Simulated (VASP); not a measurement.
# LaMnSi2 (Cmcm) in VASP: single point with PBEsol

Aim: the single point of LaMnSi2 with PBEsol.

All numbers are computed with VASP 6.6.1; they aren't measurements. Logs are shortened: lines on timing, memory, paths and dates and some standing lists are left out, and cuts for length are marked.

## Step 1: The cell of the first run

It takes space group Cmcm (No. 63, orthorhombic). Conventional cell: a = 4.191 Å, b = 17.680 Å, c = 4.073 Å, α = 90.00°, β = 90.00°, γ = 90.00°. La (site symmetry m2m) has 11 Si at 3.11 to 3.73 Å and 4 Mn at 3.28 to 3.30 Å and 6 La at 4.07 to 4.24 Å within 4.3 Å. Mn (site symmetry m2m) has 4 Si at 2.33 to 2.42 Å and 4 Mn at 2.92 Å within 3.1 Å. Within 3.2 Å of Si (site symmetry m2m) lie 3 Si at 2.46 to 2.58 Å and 4 La at 3.11 Å. Si (site symmetry m2m) has 4 Mn at 2.33 to 2.42 Å and 1 Si at 2.46 Å within 3.1 Å.

## Step 2: Single point, PBEsol, collinear spin, antiferromagnetic start

The input, INCAR:

```
ALGO = Normal
EDIFF = 1E-6
ENCUT = 520
GGA = PS
ISIF = 2
ISMEAR = -1
ISPIN = 2
LASPH = T
LCHARG = F
LMAXMIX = 6
LORBIT = 11
LREAL = F
LWAVE = F
MAGMOM = 0 0 4.5 -4.5 0 0 0 0
NBANDS = 46
NELM = 150
PREC = Accurate
SIGMA = 0.05
```

The input, KPOINTS:

```
k-points
0
Gamma
  5 5 5
```

The input, POSCAR:

```
LaMnSi2
1.0
    2.0955000000     -8.8400000000      0.0000000000
    2.0955000000      8.8400000000      0.0000000000
    0.0000000000      0.0000000000      4.0730000000
La Mn Si
2 2 4
Direct
    0.8948000000      0.1052000000      0.7500000000
    0.1052000000      0.8948000000      0.2500000000
    0.2522000000      0.7478000000      0.7500000000
    0.7478000000      0.2522000000      0.2500000000
    0.5450000000      0.4550000000      0.7500000000
    0.4550000000      0.5450000000      0.2500000000
    0.6840000000      0.3160000000      0.7500000000
    0.3160000000      0.6840000000      0.2500000000
```

Potentials or basis: VASP PAW PBE potentials, release 64 (La, Mn_pv, Si).

Run with:

```console
$ cat potpaw_PBE.64/La/POTCAR potpaw_PBE.64/Mn_pv/POTCAR potpaw_PBE.64/Si/POTCAR > POTCAR
$ mpirun -np 1 vasp_std > vasp.out
```

OUTCAR:

```text
EDIFF = 1E-6
   ENCUT = 520
   GGA = PS
   ISIF = 2
   ISMEAR = -1
   ISPIN = 2
   LASPH = T
   LORBIT = 11
   LREAL = F
   NELM = 150
   PREC = Accurate

 ion  position               nearest neighbor table
   1  0.895  0.105  0.750-   6 3.11   6 3.11   6 3.11   6 3.11   8 3.24   8 3.24   8 3.24   8 3.24
                             3 3.28   3 3.28   4 3.30   4 3.30   5 3.38   5 3.38
   2  0.105  0.895  0.250-   5 3.11   5 3.11   5 3.11   5 3.11   7 3.24   7 3.24   7 3.24   7 3.24
                             4 3.28   4 3.28   3 3.30   3 3.30   6 3.38   6 3.38
   3  0.252  0.748  0.750-   8 2.33   8 2.33   7 2.42   7 2.42   4 2.92   4 2.92   4 2.92   4 2.92
                             1 3.28   1 3.28   2 3.30   2 3.30
   4  0.748  0.252  0.250-   7 2.33   7 2.33   8 2.42   8 2.42   3 2.92   3 2.92   3 2.92   3 2.92
                             2 3.28   2 3.28   1 3.30   1 3.30
   5  0.545  0.455  0.750-   7 2.46   6 2.58   6 2.58   2 3.11   2 3.11   2 3.11   2 3.11   1 3.38
                             1 3.38
   6  0.455  0.545  0.250-   8 2.46   5 2.58   5 2.58   1 3.11   1 3.11   1 3.11   1 3.11   2 3.38
                             2 3.38
   7  0.684  0.316  0.750-   4 2.33   4 2.33   3 2.42   3 2.42   5 2.46   2 3.24   2 3.24   2 3.24
                             2 3.24
   8  0.316  0.684  0.250-   3 2.33   3 2.33   4 2.42   4 2.42   6 2.46   1 3.24   1 3.24   1 3.24
                             1 3.24

  LATTYP: Found a base centered orthorhombic cell.
 ALAT       =     4.1910000000
 B/A-ratio  =     4.2185635886
 C/A-ratio  =     0.9718444285

  Lattice vectors:

 A1 = (   2.0955000000,  -8.8400000000,   0.0000000000)
 A2 = (   2.0955000000,   8.8400000000,   0.0000000000)
 A3 = (   0.0000000000,   0.0000000000,   4.0730000000)

Analysis of symmetry for initial positions (statically):
=====================================================================
 Subroutine PRICEL returns:
 Original cell was already a primitive cell.

 Routine SETGRP: Setting up the symmetry group for a
 base centered orthorhombic supercell.

 Subroutine GETGRP returns: Found  8 space group operations
 (whereof  4 operations were pure point group operations)
 out of a pool of  8 trial point group operations.

The static configuration has the point symmetry C_2h.
 The point group associated with its full space group is D_2h.

Analysis of symmetry for dynamics (positions and initial velocities):
=====================================================================
 Subroutine PRICEL returns:
 Original cell was already a primitive cell.

 Routine SETGRP: Setting up the symmetry group for a
 base centered orthorhombic supercell.

 Subroutine GETGRP returns: Found  8 space group operations
 (whereof  4 operations were pure point group operations)
 out of a pool of  8 trial point group operations.

The dynamic configuration has the point symmetry C_2h.
 The point group associated with its full space group is D_2h.

Analysis of structural, dynamic, and magnetic symmetry:
=====================================================================
 Subroutine PRICEL returns:
 Original cell was already a primitive cell.

 Routine SETGRP: Setting up the symmetry group for a
 base centered orthorhombic supercell.

 Subroutine GETGRP returns: Found  8 space group operations
 (whereof  4 operations were pure point group operations)
 out of a pool of  8 trial point group operations.

The overall configuration has the point symmetry C_2h.
 The point group associated with its full space group is D_2h.

 Subroutine INISYM returns: Found  8 space group operations
 (whereof  4 operations are pure point group operations),
 and found     1 'primitive' translations

----------------------------------------------------------------------------------------

                                     Primitive cell

  volume of cell :     150.8983

  direct lattice vectors                    reciprocal lattice vectors
     2.095500000 -8.840000000  0.000000000     0.238606538 -0.056561086  0.000000000
     2.095500000  8.840000000  0.000000000     0.238606538  0.056561086  0.000000000
     0.000000000  0.000000000  4.073000000     0.000000000  0.000000000  0.245519273

  length of vectors
     9.084972221  9.084972221  4.073000000     0.245218752  0.245218752  0.245519273

  position of ions in fractional coordinates (direct lattice)
     0.894800000  0.105200000  0.750000000
     0.105200000  0.894800000  0.250000000
     0.252200000  0.747800000  0.750000000
     0.747800000  0.252200000  0.250000000
     0.545000000  0.455000000  0.750000000
     0.455000000  0.545000000  0.250000000
     0.684000000  0.316000000  0.750000000
     0.316000000  0.684000000  0.250000000

  ion indices of the primitive-cell ions
   primitive index   ion index
                 1           1
                 2           2
                 3           3
                 4           4
                 5           5
                 6           6
                 7           7
                 8           8

----------------------------------------------------------------------------------------

 KPOINTS: k-points

Automatic generation of k-mesh.
 Grid dimensions read from file:
 generate k-points for:    5    5    5

 Generating k-lattice:

  Cartesian coordinates                     Fractional coordinates (reciprocal lattice)
     0.047721308 -0.011312217  0.000000000     0.200000000  0.000000000  0.000000000
     0.047721308  0.011312217  0.000000000     0.000000000  0.200000000  0.000000000
     0.000000000  0.000000000  0.049103855     0.000000000  0.000000000  0.200000000

  Length of vectors
     0.049043750  0.049043750  0.049103855

  Shift w.r.t. Gamma in fractional coordinates (k-lattice)
     0.000000000  0.000000000  0.000000000

 Subroutine IBZKPT returns following result:
 ===========================================

 Found     27 irreducible k-points:

 Following reciprocal coordinates:
            Coordinates               Weight
  0.000000  0.000000  0.000000      1.000000
  0.200000 -0.000000  0.000000      4.000000
  0.400000  0.000000  0.000000      4.000000
  0.200000  0.200000  0.000000      2.000000
  0.400000  0.200000  0.000000      4.000000
 -0.400000  0.200000  0.000000      4.000000
[... 16 lines left out ...]
  0.400000  0.200000  0.400000      8.000000
 -0.400000  0.200000  0.400000      8.000000
 [... further k-points ...]
   k-points           NKPTS =     27   k-points in BZ     NKDIM =     27   number of bands    NBANDS=     46
   number of dos      NEDOS =    301   number of ions     NIONS =      8
   total plane-waves  NPLWV = 147000
   dimension x,y,z NGX =    70 NGY =   70 NGZ =   30
   dimension x,y,z NGXF=   140 NGYF=  140 NGZF=   60
   ions per type =               2   2   4
   NGX,Y,Z   is equivalent  to a cutoff of  12.81, 12.81, 12.24 a.u.
   NGXF,Y,Z  is equivalent  to a cutoff of  25.62, 25.62, 24.49 a.u.
 SYSTEM =  unknown system
   PREC   = accura    normal or accurate (medium, high low for compatibility)
   ISTART =      0    job   : 0-new  1-cont  2-samecut
   ICHARG =      2    charge: 1-file 2-atom 10-const
   ISPIN  =      2    spin polarized calculation?
   LNONCOLLINEAR =      F non collinear calculations
   LSORBIT =      F    spin-orbit coupling
   LASPH  =      T    aspherical Exc in radial PAW
   ENCUT  =  520.0 eV  38.22 Ry    6.18 a.u.  16.89 16.89  7.57*2*pi/ulx,y,z
   NELM   =    150;   NELMIN=  2; NELMDL= -5     # of ELM steps
   EDIFF  = 0.1E-05   stopping-criterion for ELM
   LREAL  =      F    real-space projection
[... 7 lines left out ...]
   TEBEG  =    0.0;   TEEND  =   0.0 temperature during run
   PSTRESS=    0.0 pullay stress
   NELECT =      64.0000    total number of electrons
   NUPDOWN=      -1.0000    fix difference up-down
   EMIN   =  10.00;   EMAX   =-10.00  energy-range for DOS
   EFERMI =   0.00;   METHOD = LEGACY
   ISMEAR =    -1;   SIGMA  =   0.05  broadening in eV -4-tet -1-fermi 0-gaus
   EFERMI_NEDOS =   21; number of points for ismear=-14 and -15
   IALGO  =     38    algorithm
   IMIX   =      4    mixing-type and parameters
     AMIX     =   0.40;   BMIX     =  1.00
     AMIX_MAG =   1.60;   BMIX_MAG =  1.00
  volume/ion in A,a.u.               =      18.86       127.29
  Fermi-wavevector in a.u.,A,eV,Ry     =   1.230005  2.324372 20.584406  1.512911
  Thomas-Fermi vector in A             =   2.364870
   LORBIT       =     11    0 simple, 1 ext, 2 COOP (PROOUT), +10 PAW based schemes
   GGA     = PS    functional components
   LHFCALC =     F    Hartree Fock is set to
   AEXX    =    0.0000 exact exchange contribution
   IVDW    =     0    specifies the selected vdW correction
   LEPSILON=     F    determine dielectric tensor
   LRPA    =     F    only Hartree local field effects (RPA)
 spin polarized calculation
  energy-cutoff  :      520.00
  volume of cell :      150.90
 maximum number of plane-waves:      4098
 NGX is ok and might be reduce to    70
   NGX = 33   NGY = 33   NGZ = 15

 number of electron      64.0000012 magnetization      -0.0000000

 number of electron      64.0000012 magnetization       0.0000000

 Free energy of the ion-electron system (eV)
  ---------------------------------------------------
  ext. energy  EPLUGINS =         0.00000000
  ---------------------------------------------------
  free energy    TOTEN  =       -57.70071329 eV

  energy without entropy =      -57.65435096  energy(sigma->0) =      -57.67753212

 E-fermi :   8.7392     XC(G=0): -11.0136

 val. band max:        8.6823544637   @ k =   0.2000   0.2000   0.4000
 cond. band min:       8.7605850041   @ k =   0.0000   0.0000   0.0000
 fundamental gap:      0.0782305404
 Fermi energy:         8.7391583822

 spin component 1

 k-point     1 :       0.0000    0.0000    0.0000
  band No.  band energies     occupation
      1     -40.0364      1.00000
      2     -39.9821      1.00000
      3     -39.8300      1.00000
      4     -37.7284      1.00000
      5     -37.6656      1.00000
      6     -37.5784      1.00000
[... 36 lines left out ...]
     43      11.1606      0.00000
     44      11.4279      0.00000
[... 1040 lines left out ...]
      4     -37.7304      1.00000
      5     -37.6663      1.00000
      6     -37.5781      1.00000
[... 36 lines left out ...]
     43      11.3273      0.00000
     44      11.4301      0.00000

 [... further k-points ...]

 spin component 2

 k-point     1 :       0.0000    0.0000    0.0000
  band No.  band energies     occupation
      1     -40.0364      1.00000
      2     -39.9821      1.00000
      3     -39.8300      1.00000
      4     -37.7284      1.00000
      5     -37.6656      1.00000
      6     -37.5784      1.00000
[... 36 lines left out ...]
     43      11.1606      0.00000
     44      11.4279      0.00000
[... 1040 lines left out ...]
      4     -37.7304      1.00000
      5     -37.6663      1.00000
      6     -37.5781      1.00000
[... 36 lines left out ...]
     43      11.3273      0.00000
     44      11.4298      0.00000

 [... further k-points ...]

 [bands above 44 left out]

------------------------ aborting loop because EDIFF is reached ----------------------------------------

  FORCE on cell =-STRESS in cart. coord.  units (eV):
  Direction    XX          YY          ZZ          XY          YZ          ZX
  --------------------------------------------------------------------------------------
  -------------------------------------------------------------------------------------
  Total       -2.5292195     -2.8430850     -2.1149302      0.0000000      0.0000000      0.0000000
  in kB      -26.8542337    -30.1867313    -22.4554767      0.0000000      0.0000000      0.0000000
  external PRESSURE =     -26.4988139 kB  Pullay stress =       0.0000000 kB

 VOLUME and BASIS-vectors are now :
 -----------------------------------------------------------------------------
  energy-cutoff  :      520.00
  volume of cell :      150.90
      direct lattice vectors                 reciprocal lattice vectors
     2.095500000 -8.840000000  0.000000000     0.238606538 -0.056561086  0.000000000
     2.095500000  8.840000000  0.000000000     0.238606538  0.056561086  0.000000000
     0.000000000  0.000000000  4.073000000     0.000000000  0.000000000  0.245519273

 POSITION                                       TOTAL-FORCE (eV/Angst)
 -----------------------------------------------------------------------------------
      2.09550     -6.98006      3.05475         0.000000     -0.151903     -0.000000
      2.09550      6.98006      1.01825         0.000000      0.151903     -0.000000
      2.09550      4.38110      3.05475         0.000000      0.382832      0.000000
      2.09550     -4.38110      1.01825         0.000000     -0.382832      0.000000
      2.09550     -0.79560      3.05475         0.000000      1.496773     -0.000000
      2.09550      0.79560      1.01825         0.000000     -1.496773     -0.000000
      2.09550     -3.25312      3.05475         0.000000      0.035018     -0.000000
      2.09550      3.25312      1.01825         0.000000     -0.035018     -0.000000
 -----------------------------------------------------------------------------------
    total drift:                               -0.000000     -0.000000      0.000000

  FREE ENERGIE OF THE ION-ELECTRON SYSTEM (eV)
  ---------------------------------------------------
  free  energy   TOTEN  =       -57.7007132877 eV

  energy  without entropy=      -57.6543509565  energy(sigma->0) =      -57.67753212

 total charge

# of ion       s       p       d       f       tot
--------------------------------------------------
    1        2.033   5.626   0.792   0.136   8.588
    2        2.033   5.626   0.792   0.136   8.588
    3        0.334   6.316   5.146   0.000  11.796
    4        0.334   6.316   5.146   0.000  11.796
    5        0.775   0.858   0.000   0.000   1.632
    6        0.775   0.858   0.000   0.000   1.632
    7        0.769   0.929   0.000   0.000   1.697
    8        0.769   0.929   0.000   0.000   1.697
--------------------------------------------------
tot          7.821  27.456  11.877   0.272  47.426

 magnetization (x)

# of ion       s       p       d       f       tot
--------------------------------------------------
    1       -0.000  -0.000  -0.001  -0.000  -0.002
    2        0.000   0.000   0.001   0.000   0.002
    3        0.024   0.041   2.176   0.000   2.241
    4       -0.024  -0.041  -2.176   0.000  -2.241
    5        0.002  -0.002   0.000   0.000   0.000
    6       -0.002   0.002   0.000   0.000  -0.000
    7        0.003   0.001   0.000   0.000   0.004
    8       -0.003  -0.001   0.000   0.000  -0.004
--------------------------------------------------
tot          0.000   0.000   0.000   0.000   0.000
```

It took 17 min on 1 thread of Intel Xeon Platinum 8259CL at 2.50GHz (Skylake/Cascade Lake), shared host; peak memory 0.65 GiB.

What came out:

| Quantity | Value |
| --- | --- |
| Free energy | -57.7007 eV |
| Pressure | -2.6 GPa |
| Largest force | 1.497 eV/Å |
| Band gap on the k mesh | zero (filled and empty bands overlap) |
| Net moment | 0.00 μB per cell |
| Site moments | La -0.00, +0.00; Mn +2.24, -2.24; Si +0.00, -0.00 (each value once) μB |
| Valence electrons inside the program's atomic spheres | La 8.59; Mn 11.80; Si 1.63, 1.70 (each value once) |

Forces in eV/Å, atoms in the order of the input:
```
La   0.000 -0.152  0.000
La   0.000  0.152  0.000
Mn   0.000  0.383  0.000
Mn   0.000 -0.383  0.000
Si   0.000  1.497  0.000
Si   0.000 -1.497  0.000
Si   0.000  0.035  0.000
Si   0.000 -0.035  0.000
```

Stress tensor (GPa, compression positive):
```
-2.69  0.00  0.00
 0.00 -3.02  0.00
 0.00  0.00 -2.25
```

Caveat: the antiferromagnetic order is the one typed at the start, and another may lie lower; the PAW data sets were made with another functional, which shifts forces and pressure a little; spin-orbit coupling is left out, which moves the levels of the heavy elements.

The gap in the log of VASP goes by the Fermi energy; the results here count the filled bands.